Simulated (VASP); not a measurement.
# GdTl3 (Pm-3m) in VASP: single point with LDA

Aim: the single point of GdTl3 with LDA.

All numbers are computed with VASP 6.6.1; they aren't measurements. Logs are shortened: lines on timing, memory, paths and dates and some standing lists are left out, and cuts for length are marked.

**1. The cell of the first run**

The structure is cubic, space group Pm-3m (No. 221). Conventional cell: a = 4.690 Å, b = 4.690 Å, c = 4.690 Å, α = 90.00°, β = 90.00°, γ = 90.00°. Within 4.4 Å of Gd (site symmetry m-3m) lie 12 Tl at 3.32 Å. Within 4.4 Å of Tl (site symmetry 4/mmm) lie 4 Gd at 3.32 Å and 8 Tl at 3.32 Å.

**2. Single point, LDA, collinear spin, ferromagnetic start**

The input, INCAR:

```
ALGO     = Normal         # electronic algorithm
EDIFF    = 1E-7           # SCF threshold, eV
ENCUT    = 520            # plane-wave cutoff, eV
GGA      = CA             # functional
ISIF     = 2              # what is computed and relaxed
ISMEAR   = -1             # smearing method
ISPIN    = 2              # spin polarisation
LASPH    = True           # aspherical terms in the spheres
LCHARG   = False          # write CHGCAR
LMAXMIX  = 6              # l up to which the mixer works
LORBIT   = 11             # projections on sites
LREAL    = False          # projectors in reciprocal space
LWAVE    = False          # write WAVECAR
MAGMOM   = 7 0 0 0        # initial moments
NBANDS   = 40             # bands
NELM     = 150            # most SCF steps
PREC     = Accurate       # precision mode
SIGMA    = 0.1            # smearing width, eV
```

The input, KPOINTS:

```
k-points
0
Gamma
  6 6 6
```

The input, POSCAR:

```
GdTl3
1.0
    4.6900000000      0.0000000000      0.0000000000
    0.0000000000      4.6900000000      0.0000000000
    0.0000000000      0.0000000000      4.6900000000
Gd Tl
1 3
Direct
    0.0000000000      0.0000000000      0.0000000000
    0.0000000000      0.5000000000      0.5000000000
    0.5000000000      0.0000000000      0.5000000000
    0.5000000000      0.5000000000      0.0000000000
```

Potentials or basis: VASP PAW PBE potentials, release 64 (Gd, Tl_d).

Run with:

```sh
cat potpaw_PBE.64/Gd/POTCAR potpaw_PBE.64/Tl_d/POTCAR > POTCAR
mpirun -np 1 vasp_std > vasp.out
```

OUTCAR:

```text
EDIFF = 1E-7
   ENCUT = 520
   GGA = CA
   ISIF = 2
   ISMEAR = -1
   ISPIN = 2
   LASPH = True
   LORBIT = 11
   LREAL = False
   NELM = 150
   PREC = Accurate

 ion  position               nearest neighbor table
   1  0.000  0.000  0.000-   2 3.32   3 3.32   4 3.32   2 3.32   3 3.32   2 3.32   4 3.32   2 3.32
                             3 3.32   4 3.32   3 3.32   4 3.32
   2  0.000  0.500  0.500-   1 3.32   3 3.32   4 3.32   1 3.32   4 3.32   1 3.32   3 3.32   1 3.32
                             3 3.32   4 3.32   4 3.32   3 3.32
   3  0.500  0.000  0.500-   1 3.32   2 3.32   4 3.32   1 3.32   4 3.32   2 3.32   4 3.32   4 3.32
                             1 3.32   2 3.32   1 3.32   2 3.32
   4  0.500  0.500  0.000-   1 3.32   2 3.32   3 3.32   2 3.32   3 3.32   1 3.32   3 3.32   3 3.32
                             1 3.32   2 3.32   2 3.32   1 3.32

  LATTYP: Found a simple cubic cell.
 ALAT       =     4.6900000000

  Lattice vectors:

 A1 = (   4.6900000000,   0.0000000000,   0.0000000000)
 A2 = (   0.0000000000,   4.6900000000,   0.0000000000)
 A3 = (   0.0000000000,   0.0000000000,   4.6900000000)

Analysis of symmetry for initial positions (statically):
=====================================================================
 Subroutine PRICEL returns:
 Original cell was already a primitive cell.

 Routine SETGRP: Setting up the symmetry group for a
 simple cubic supercell.

 Subroutine GETGRP returns: Found 48 space group operations
 (whereof 48 operations were pure point group operations)
 out of a pool of 48 trial point group operations.

The static configuration has the point symmetry O_h .

Analysis of symmetry for dynamics (positions and initial velocities):
=====================================================================
 Subroutine PRICEL returns:
 Original cell was already a primitive cell.

 Routine SETGRP: Setting up the symmetry group for a
 simple cubic supercell.

 Subroutine GETGRP returns: Found 48 space group operations
 (whereof 48 operations were pure point group operations)
 out of a pool of 48 trial point group operations.

The dynamic configuration has the point symmetry O_h .

Analysis of structural, dynamic, and magnetic symmetry:
=====================================================================
 Subroutine PRICEL returns:
 Original cell was already a primitive cell.

 Routine SETGRP: Setting up the symmetry group for a
 simple cubic supercell.

 Subroutine GETGRP returns: Found 48 space group operations
 (whereof 48 operations were pure point group operations)
 out of a pool of 48 trial point group operations.

The overall configuration has the point symmetry O_h .

 Subroutine INISYM returns: Found 48 space group operations
 (whereof 48 operations are pure point group operations),
 and found     1 'primitive' translations

----------------------------------------------------------------------------------------

                                     Primitive cell

  volume of cell :     103.1617

  direct lattice vectors                    reciprocal lattice vectors
     4.690000000  0.000000000  0.000000000     0.213219616  0.000000000  0.000000000
     0.000000000  4.690000000  0.000000000     0.000000000  0.213219616  0.000000000
     0.000000000  0.000000000  4.690000000     0.000000000  0.000000000  0.213219616

  length of vectors
     4.690000000  4.690000000  4.690000000     0.213219616  0.213219616  0.213219616

  position of ions in fractional coordinates (direct lattice)
     0.000000000  0.000000000  0.000000000
     0.000000000  0.500000000  0.500000000
     0.500000000  0.000000000  0.500000000
     0.500000000  0.500000000  0.000000000

  ion indices of the primitive-cell ions
   primitive index   ion index
                 1           1
                 2           2
                 3           3
                 4           4

----------------------------------------------------------------------------------------

 KPOINTS: k-points

Automatic generation of k-mesh.
 Grid dimensions read from file:
 generate k-points for:    6    6    6

 Generating k-lattice:

  Cartesian coordinates                     Fractional coordinates (reciprocal lattice)
     0.035536603  0.000000000  0.000000000     0.166666667  0.000000000  0.000000000
     0.000000000  0.035536603  0.000000000     0.000000000  0.166666667  0.000000000
     0.000000000  0.000000000  0.035536603     0.000000000  0.000000000  0.166666667

  Length of vectors
     0.035536603  0.035536603  0.035536603

  Shift w.r.t. Gamma in fractional coordinates (k-lattice)
     0.000000000  0.000000000  0.000000000

 Subroutine IBZKPT returns following result:
 ===========================================

 Found     20 irreducible k-points:

 Following reciprocal coordinates:
            Coordinates               Weight
  0.000000  0.000000  0.000000      1.000000
  0.166667  0.000000  0.000000      6.000000
  0.333333  0.000000  0.000000      6.000000
  0.500000  0.000000  0.000000      3.000000
  0.166667  0.166667  0.000000     12.000000
  0.333333  0.166667  0.000000     24.000000
[... 12 lines left out ...]
  0.500000  0.500000  0.333333      6.000000
  0.500000  0.500000  0.500000      1.000000
   k-points           NKPTS =     20   k-points in BZ     NKDIM =     20   number of bands    NBANDS=     40
   number of dos      NEDOS =    301   number of ions     NIONS =      4
   total plane-waves  NPLWV =  46656
   dimension x,y,z NGX =    36 NGY =   36 NGZ =   36
   dimension x,y,z NGXF=    72 NGYF=   72 NGZF=   72
   ions per type =               1   3
   NGX,Y,Z   is equivalent  to a cutoff of  12.76, 12.76, 12.76 a.u.
   NGXF,Y,Z  is equivalent  to a cutoff of  25.52, 25.52, 25.52 a.u.
 SYSTEM =  unknown system
   PREC   = accura    normal or accurate (medium, high low for compatibility)
   ISTART =      0    job   : 0-new  1-cont  2-samecut
   ICHARG =      2    charge: 1-file 2-atom 10-const
   ISPIN  =      2    spin polarized calculation?
   LNONCOLLINEAR =      F non collinear calculations
   LSORBIT =      F    spin-orbit coupling
   LASPH  =      T    aspherical Exc in radial PAW
   ENCUT  =  520.0 eV  38.22 Ry    6.18 a.u.   8.72  8.72  8.72*2*pi/ulx,y,z
   NELM   =    150;   NELMIN=  2; NELMDL= -5     # of ELM steps
   EDIFF  = 0.1E-06   stopping-criterion for ELM
   LREAL  =      F    real-space projection
   EDIFFG = 0.1E-05   stopping-criterion for IOM
   NSW    =      0    number of steps for IOM
   IBRION =     -1    ionic relax: 0-MD 1-quasi-New 2-CG
   NFREE  =      0    steps in history (QN), initial steepest desc. (CG)
   ISIF   =      2    stress and relaxation
   ISYM   =      2    0-nonsym 1-usesym 2-fastsym
   POTIM  = 0.5000    time-step for ionic-motion
   TEBEG  =    0.0;   TEEND  =   0.0 temperature during run
   PSTRESS=    0.0 pullay stress
   NELECT =      57.0000    total number of electrons
   NUPDOWN=      -1.0000    fix difference up-down
   EMIN   =  10.00;   EMAX   =-10.00  energy-range for DOS
   EFERMI =   0.00;   METHOD = LEGACY
   ISMEAR =    -1;   SIGMA  =   0.10  broadening in eV -4-tet -1-fermi 0-gaus
   EFERMI_NEDOS =   21; number of points for ismear=-14 and -15
   IALGO  =     38    algorithm
   IMIX   =      4    mixing-type and parameters
     AMIX     =   0.40;   BMIX     =  1.00
     AMIX_MAG =   1.60;   BMIX_MAG =  1.00
  volume/ion in A,a.u.               =      25.79       174.04
  Fermi-wavevector in a.u.,A,eV,Ry     =   1.343364  2.538589 24.553428  1.804626
  Thomas-Fermi vector in A             =   2.471444
   LORBIT       =     11    0 simple, 1 ext, 2 COOP (PROOUT), +10 PAW based schemes
   GGA     = CA    functional components
   LHFCALC =     F    Hartree Fock is set to
   AEXX    =    0.0000 exact exchange contribution
   IVDW    =     0    specifies the selected vdW correction
   LEPSILON=     F    determine dielectric tensor
   LRPA    =     F    only Hartree local field effects (RPA)
 spin polarized calculation
  energy-cutoff  :      520.00
  volume of cell :      103.16
 maximum number of plane-waves:      2801
 NGX is ok and might be reduce to    36
   NGX = 17   NGY = 17   NGZ = 17

 number of electron      56.9999997 magnetization       6.9566427

 Free energy of the ion-electron system (eV)
  ---------------------------------------------------
  ext. energy  EPLUGINS =         0.00000000
  ---------------------------------------------------
  free energy    TOTEN  =       -22.16542101 eV

  energy without entropy =      -22.06977087  energy(sigma->0) =      -22.11759594

 E-fermi :   6.5242     XC(G=0): -11.1407

 val. band max:        6.4909882455   @ k =   0.3333   0.0000   0.0000
 cond. band min:       6.5714993239   @ k =   0.5000   0.3333   0.0000
 fundamental gap:      0.0805110784
 Fermi energy:         6.5241750846

 spin component 1

 k-point     1 :       0.0000    0.0000    0.0000
  band No.  band energies     occupation
      1     -38.2079      1.00000
      2     -15.8385      1.00000
      3     -15.8385      1.00000
      4     -15.8385      1.00000
      5      -5.4122      1.00000
      6      -5.3797      1.00000
[... 849 lines left out ...]
     39      10.4987      0.00000
     40      15.2491      0.00000
 Fermi energy:         6.5241750846

 spin component 2

 k-point     1 :       0.0000    0.0000    0.0000
  band No.  band energies     occupation
      1     -35.3918      1.00000
      2     -13.7850      1.00000
      3     -13.7850      1.00000
      4     -13.7850      1.00000
      5      -5.4143      1.00000
      6      -5.3795      1.00000
[... 849 lines left out ...]
     39      11.3520      0.00000
     40      15.3976      0.00000

------------------------ aborting loop because EDIFF is reached ----------------------------------------

  FORCE on cell =-STRESS in cart. coord.  units (eV):
  Direction    XX          YY          ZZ          XY          YZ          ZX
  --------------------------------------------------------------------------------------
  -------------------------------------------------------------------------------------
  Total       -1.0916541     -1.0916541     -1.0916541     -0.0000000      0.0000000     -0.0000000
  in kB      -16.9541923    -16.9541923    -16.9541923     -0.0000000      0.0000000     -0.0000000
  external PRESSURE =     -16.9541923 kB  Pullay stress =       0.0000000 kB

 VOLUME and BASIS-vectors are now :
 -----------------------------------------------------------------------------
  energy-cutoff  :      520.00
  volume of cell :      103.16
      direct lattice vectors                 reciprocal lattice vectors
     4.690000000  0.000000000  0.000000000     0.213219616  0.000000000  0.000000000
     0.000000000  4.690000000  0.000000000     0.000000000  0.213219616  0.000000000
     0.000000000  0.000000000  4.690000000     0.000000000  0.000000000  0.213219616

 POSITION                                       TOTAL-FORCE (eV/Angst)
 -----------------------------------------------------------------------------------
      0.00000      0.00000      0.00000         0.000000      0.000000      0.000000
      0.00000      2.34500      2.34500         0.000000      0.000000      0.000000
      2.34500      0.00000      2.34500         0.000000      0.000000      0.000000
      2.34500      2.34500      0.00000         0.000000      0.000000      0.000000
 -----------------------------------------------------------------------------------
    total drift:                                0.000000      0.000000      0.000000

  FREE ENERGIE OF THE ION-ELECTRON SYSTEM (eV)
  ---------------------------------------------------
  free  energy   TOTEN  =       -22.1654210084 eV

  energy  without entropy=      -22.0697708720  energy(sigma->0) =      -22.11759594

 total charge

# of ion       s       p       d       f       tot
--------------------------------------------------
    1        2.020   5.555   0.532   7.094  15.202
    2        1.109   0.570   9.627   0.000  11.306
    3        1.109   0.570   9.627   0.000  11.306
    4        1.109   0.570   9.627   0.000  11.306
--------------------------------------------------
tot          5.346   7.266  29.414   7.094  49.120

 magnetization (x)

# of ion       s       p       d       f       tot
--------------------------------------------------
    1       -0.001  -0.060   0.092   6.689   6.720
    2       -0.004  -0.002   0.001   0.000  -0.005
    3       -0.004  -0.002   0.001   0.000  -0.005
    4       -0.004  -0.002   0.001   0.000  -0.005
--------------------------------------------------
tot         -0.012  -0.066   0.094   6.689   6.706
```

It took 7.2 min on 1 thread of Intel Xeon Platinum 8259CL at 2.50GHz (Skylake/Cascade Lake), shared host; peak memory 0.27 GiB.

Results:

```yaml
Free_energy: -22.1654 eV
Pressure: -1.7 GPa
Net_moment: 6.96 μB per cell
Site_moments: Gd +6.72; Tl -0.01 μB
Valence_electrons_inside_the_program's_atomic_spheres: Gd 15.20; Tl 11.31
```

Caveat: the PAW data sets were made with another functional, which shifts forces and pressure a little; spin-orbit coupling is left out, which moves the levels of the heavy elements; semilocal functionals describe open f shells poorly, which spoils levels, moments and volumes. The state reached can hang on the start; a lower one may exist.
